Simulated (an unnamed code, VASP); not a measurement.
# MoSe2 in two plane-wave programs, part 2 of 3

One calculation is typed for both programs; each brings its own data sets. How far apart do they land? The cell is taken from a series of runs on this material, whose earlier steps may have relaxed, scaled, displaced or heated it; both programs get it as it stands.

VASP 6.6.1 and the unnamed code.

So far: The structure; VASP: zone-centre phonons, LDA.

### 2. VASP: zone-centre phonons, LDA (continued)

Level of this step: LDA, no spin polarisation; plane waves and PAW (Se, Mo_sv) (VASP).

From OUTCAR (step 2):

```text
ion  position               nearest neighbor table
   1  0.333  0.667  0.620-   6 2.50   6 2.50   6 2.50
   2  0.667  0.333  0.120-   5 2.50   5 2.50   5 2.50
   3  0.333  0.667  0.880-   6 2.50   6 2.50   6 2.50
   4  0.667  0.333  0.380-   5 2.50   5 2.50   5 2.50
   5  0.333  0.667  0.250-   2 2.50   4 2.50   2 2.50   4 2.50   2 2.50   4 2.50
   6  0.667  0.333  0.750-   1 2.50   3 2.50   1 2.50   3 2.50   1 2.50   3 2.50

  LATTYP: Found a hexagonal cell.
 ALAT       =     3.2481581261
 C/A-ratio  =     3.9228950479

 Subroutine GETGRP returns: Found 24 space group operations
 (whereof 12 operations were pure point group operations)

The static configuration has the point symmetry D_3d.
 The point group associated with its full space group is D_6h.

 Found     38 irreducible k-points:

   k-points           NKPTS =     38   k-points in BZ     NKDIM =     38   number of bands    NBANDS=     32

   dimension x,y,z NGX =    24 NGY =   24 NGZ =   96
   dimension x,y,z NGXF=    48 NGYF=   48 NGZF=  192

   ENCUT  =  500.0 eV  36.75 Ry    6.06 a.u.   5.92  5.92 23.23*2*pi/ulx,y,z

   NELECT =      52.0000    total number of electrons

 k-points in reciprocal lattice and weights: Automatic mesh
   0.00000000  0.00000000  0.00000000       0.002
   0.08333333 -0.00000000  0.00000000       0.014
   0.16666667 -0.00000000  0.00000000       0.014
   0.25000000  0.00000000  0.00000000       0.014
   0.33333333 -0.00000000  0.00000000       0.014
   0.41666667 -0.00000000  0.00000000       0.014
   0.50000000  0.00000000  0.00000000       0.007
   0.08333333  0.08333333  0.00000000       0.014
   0.16666667  0.08333333  0.00000000       0.028
[...]
0.33333333  0.25000000  0.33333333       0.056
   0.33333333  0.33333333  0.33333333       0.009

 average (electrostatic) potential at core
       1 -57.6674       2 -57.6674       3 -57.6674       4 -57.6674       5 -74.9738
       6 -74.9738

  Total        0.3155240      0.3155240      0.4192035      0.0000000      0.0000000     -0.0000000
[...]
2    -0.00000    -1.88807     0.00000
    3     0.00000     0.00000    -1.18073

 Eigenvectors and eigenvalues of the dynamical matrix
 ----------------------------------------------------

   1 f  =   10.750802 THz    67.549282 2PiTHz  358.608159 cm-1    44.461725 meV
             X         Y         Z           dx          dy          dz
      0.000000  1.875325  7.899356    -0.000000    0.000000   -0.308052
      1.624079  0.937662  1.528264    -0.000000    0.000000    0.308052
      0.000000  1.875325 11.213920    -0.000000    0.000000   -0.308052
      1.624079  0.937662  4.842828    -0.000000    0.000000    0.308052
      0.000000  1.875325  3.185546     0.000000   -0.000000   -0.556963
      1.624079  0.937662  9.556638     0.000000   -0.000000    0.556963

   2 f  =   10.641722 THz    66.863911 2PiTHz  354.969635 cm-1    44.010606 meV
             X         Y         Z           dx          dy          dz
      0.000000  1.875325  7.899356    -0.000000   -0.000000    0.307289
      1.624079  0.937662  1.528264    -0.000000   -0.000000    0.307289
      0.000000  1.875325 11.213920    -0.000000   -0.000000    0.307289
      1.624079  0.937662  4.842828    -0.000000   -0.000000    0.307289
      0.000000  1.875325  3.185546     0.000000    0.000000   -0.557806
      1.624079  0.937662  9.556638     0.000000    0.000000   -0.557806

   3 f  =    8.700368 THz    54.666022 2PiTHz  290.213025 cm-1    35.981813 meV
             X         Y         Z           dx          dy          dz
      0.000000  1.875325  7.899356    -0.240397   -0.191541   -0.000000
      1.624079  0.937662  1.528264    -0.240397   -0.191541    0.000000
      0.000000  1.875325 11.213920    -0.240397   -0.191541    0.000000
      1.624079  0.937662  4.842828    -0.240397   -0.191541   -0.000000
      0.000000  1.875325  3.185546     0.436187    0.347540    0.000000
      1.624079  0.937662  9.556638     0.436187    0.347540    0.000000

   4 f  =    8.700368 THz    54.666022 2PiTHz  290.213025 cm-1    35.981813 meV
             X         Y         Z           dx          dy          dz
      0.000000  1.875325  7.899356     0.191541   -0.240397   -0.000000
      1.624079  0.937662  1.528264     0.191541   -0.240397    0.000000
      0.000000  1.875325 11.213920     0.191541   -0.240397   -0.000000
      1.624079  0.937662  4.842828     0.191541   -0.240397   -0.000000
      0.000000  1.875325  3.185546    -0.347540    0.436187   -0.000000
      1.624079  0.937662  9.556638    -0.347540    0.436187    0.000000

   5 f  =    8.692939 THz    54.619344 2PiTHz  289.965220 cm-1    35.951089 meV
             X         Y         Z           dx          dy          dz
      0.000000  1.875325  7.899356    -0.239844   -0.191102   -0.000000
      1.624079  0.937662  1.528264     0.239844    0.191102   -0.000000
      0.000000  1.875325 11.213920    -0.239844   -0.191102    0.000000
      1.624079  0.937662  4.842828     0.239844    0.191102    0.000000
      0.000000  1.875325  3.185546    -0.436793   -0.348025    0.000000
      1.624079  0.937662  9.556638     0.436793    0.348025    0.000000

   6 f  =    8.692939 THz    54.619344 2PiTHz  289.965220 cm-1    35.951089 meV
             X         Y         Z           dx          dy          dz
      0.000000  1.875325  7.899356    -0.191102    0.239844    0.000000
      1.624079  0.937662  1.528264     0.191102   -0.239844    0.000000
      0.000000  1.875325 11.213920    -0.191102    0.239844   -0.000000
      1.624079  0.937662  4.842828     0.191102   -0.239844   -0.000000
      0.000000  1.875325  3.185546    -0.348025    0.436793   -0.000000
      1.624079  0.937662  9.556638     0.348025   -0.436793   -0.000000

   7 f  =    7.418464 THz    46.611583 2PiTHz  247.453320 cm-1    30.680288 meV
             X         Y         Z           dx          dy          dz
      0.000000  1.875325  7.899356     0.000000    0.000000   -0.500000
      1.624079  0.937662  1.528264     0.000000   -0.000000   -0.500000
      0.000000  1.875325 11.213920     0.000000    0.000000    0.500000
      1.624079  0.937662  4.842828     0.000000   -0.000000    0.500000
      0.000000  1.875325  3.185546    -0.000000    0.000000    0.000000
      1.624079  0.937662  9.556638    -0.000000   -0.000000    0.000000

   8 f  =    7.336949 THz    46.099412 2PiTHz  244.734284 cm-1    30.343170 meV
             X         Y         Z           dx          dy          dz
      0.000000  1.875325  7.899356     0.000000   -0.000000    0.500000
      1.624079  0.937662  1.528264    -0.000000    0.000000   -0.500000
      0.000000  1.875325 11.213920     0.000000   -0.000000   -0.500000
      1.624079  0.937662  4.842828    -0.000000    0.000000    0.500000
      0.000000  1.875325  3.185546    -0.000000   -0.000000    0.000000
      1.624079  0.937662  9.556638    -0.000000    0.000000   -0.000000

   9 f  =    5.146337 THz    32.335388 2PiTHz  171.663317 cm-1    21.283529 meV
             X         Y         Z           dx          dy          dz
      0.000000  1.875325  7.899356     0.391049    0.311578    0.000000
      1.624079  0.937662  1.528264     0.391049    0.311578   -0.000000
      0.000000  1.875325 11.213920    -0.391049   -0.311578    0.000000
      1.624079  0.937662  4.842828    -0.391049   -0.311578    0.000000
      0.000000  1.875325  3.185546    -0.000000    0.000000   -0.000000
      1.624079  0.937662  9.556638     0.000000   -0.000000    0.000000

  10 f  =    5.146337 THz    32.335388 2PiTHz  171.663317 cm-1    21.283529 meV
             X         Y         Z           dx          dy          dz
      0.000000  1.875325  7.899356     0.311578   -0.391049    0.000000
      1.624079  0.937662  1.528264     0.311578   -0.391049    0.000000
      0.000000  1.875325 11.213920    -0.311578    0.391049    0.000000
      1.624079  0.937662  4.842828    -0.311578    0.391049   -0.000000
      0.000000  1.875325  3.185546    -0.000000   -0.000000   -0.000000
      1.624079  0.937662  9.556638    -0.000000    0.000000    0.000000

  11 f  =    5.092701 THz    31.998382 2PiTHz  169.874211 cm-1    21.061708 meV
             X         Y         Z           dx          dy          dz
      0.000000  1.875325  7.899356    -0.391046   -0.311582    0.000000
      1.624079  0.937662  1.528264     0.391046    0.311582   -0.000000
      0.000000  1.875325 11.213920     0.391046    0.311582   -0.000000
      1.624079  0.937662  4.842828    -0.391046   -0.311582    0.000000
      0.000000  1.875325  3.185546     0.000000   -0.000000    0.000000
      1.624079  0.937662  9.556638    -0.000000    0.000000    0.000000

  12 f  =    5.092701 THz    31.998382 2PiTHz  169.874211 cm-1    21.061708 meV
             X         Y         Z           dx          dy          dz
      0.000000  1.875325  7.899356     0.311582   -0.391046    0.000000
      1.624079  0.937662  1.528264    -0.311582    0.391046   -0.000000
      0.000000  1.875325 11.213920    -0.311582    0.391046   -0.000000
      1.624079  0.937662  4.842828     0.311582   -0.391046   -0.000000
      0.000000  1.875325  3.185546     0.000000   -0.000000   -0.000000
      1.624079  0.937662  9.556638     0.000000    0.000000   -0.000000

  13 f  =    1.350828 THz     8.487505 2PiTHz   45.058783 cm-1     5.586575 meV
             X         Y         Z           dx          dy          dz
      0.000000  1.875325  7.899356     0.000000    0.000000    0.393832
      1.624079  0.937662  1.528264    -0.000000   -0.000000   -0.393832
      0.000000  1.875325 11.213920     0.000000    0.000000    0.393832
      1.624079  0.937662  4.842828    -0.000000   -0.000000   -0.393832
      0.000000  1.875325  3.185546    -0.000000   -0.000000   -0.435652
      1.624079  0.937662  9.556638     0.000000    0.000000    0.435652
    [... 43 further lines ...]
      0.000000  1.875325  3.185546     0.000000   -0.000000    0.434572
      1.624079  0.937662  9.556638     0.000000   -0.000000    0.434572

 MACROSCOPIC STATIC DIELECTRIC TENSOR IONIC CONTRIBUTION
 ------------------------------------------------------
           0.599471     0.000000    -0.000000
           0.000000     0.599471    -0.000000
          -0.000000    -0.000000     0.156699
 ------------------------------------------------------

 ELASTIC MODULI CONTR FROM IONIC RELAXATION (kBar)
 Direction    XX          YY          ZZ          XY          YZ          ZX
 --------------------------------------------------------------------------------
 XX        -404.4941   -237.7992   -860.5387     -0.0000      0.0000     -0.0000
 YY        -237.7992   -404.4941   -860.5387     -0.0000     -0.0000      0.0000
 ZZ        -860.5387   -860.5387  -2305.8842     -0.0000     -0.0000     -0.0000
 XY          -0.0000     -0.0000     -0.0000    -83.3474      0.0000      0.0000
 YZ          -0.0000     -0.0000     -0.0000      0.0000  -1205.6321     -0.0000
 ZX          -0.0000     -0.0000     -0.0000      0.0000     -0.0000  -1002.7552
 --------------------------------------------------------------------------------

 PIEZOELECTRIC TENSOR IONIC CONTR  for field in x, y, z        (C/m^2)
          XX          YY          ZZ          XY          YZ          ZX
  --------------------------------------------------------------------------------
  x     0.00000     0.00000     0.00000    -0.00000    -0.00000    -0.00000
  y    -0.00000    -0.00000    -0.00000     0.00000     0.00000     0.00000
  z     0.00000     0.00000     0.00000     0.00000     0.00000     0.00000
```

This run has no spin polarisation, so a moment on Mo, if there is one, isn't seen. The gap is read on the k-mesh alone, so it is an upper bound where the band edges lie off the mesh. Energies printed during the response cycles are not total energies of the cell. The dielectric response converges more slowly with the mesh than energies do, so tensor and charges may still move on a finer one.

(Part 2 of 3 ends here.)

[Lines on the potential files, build, host, timing and source positions are cut from VASP's logs without a mark.]

[Logs are printed without paths, hosts, clocks, repeated set-up lines and the standing remarks that a program may print on its own settings, such as how far it seeks lower states.]

[Hosts, paths, dates, database ids (printed as entryN), source tags and the programs' standing remarks are cut or masked in the printed files.]

[VASP runs that did not converge can be left out without a line of their own.]
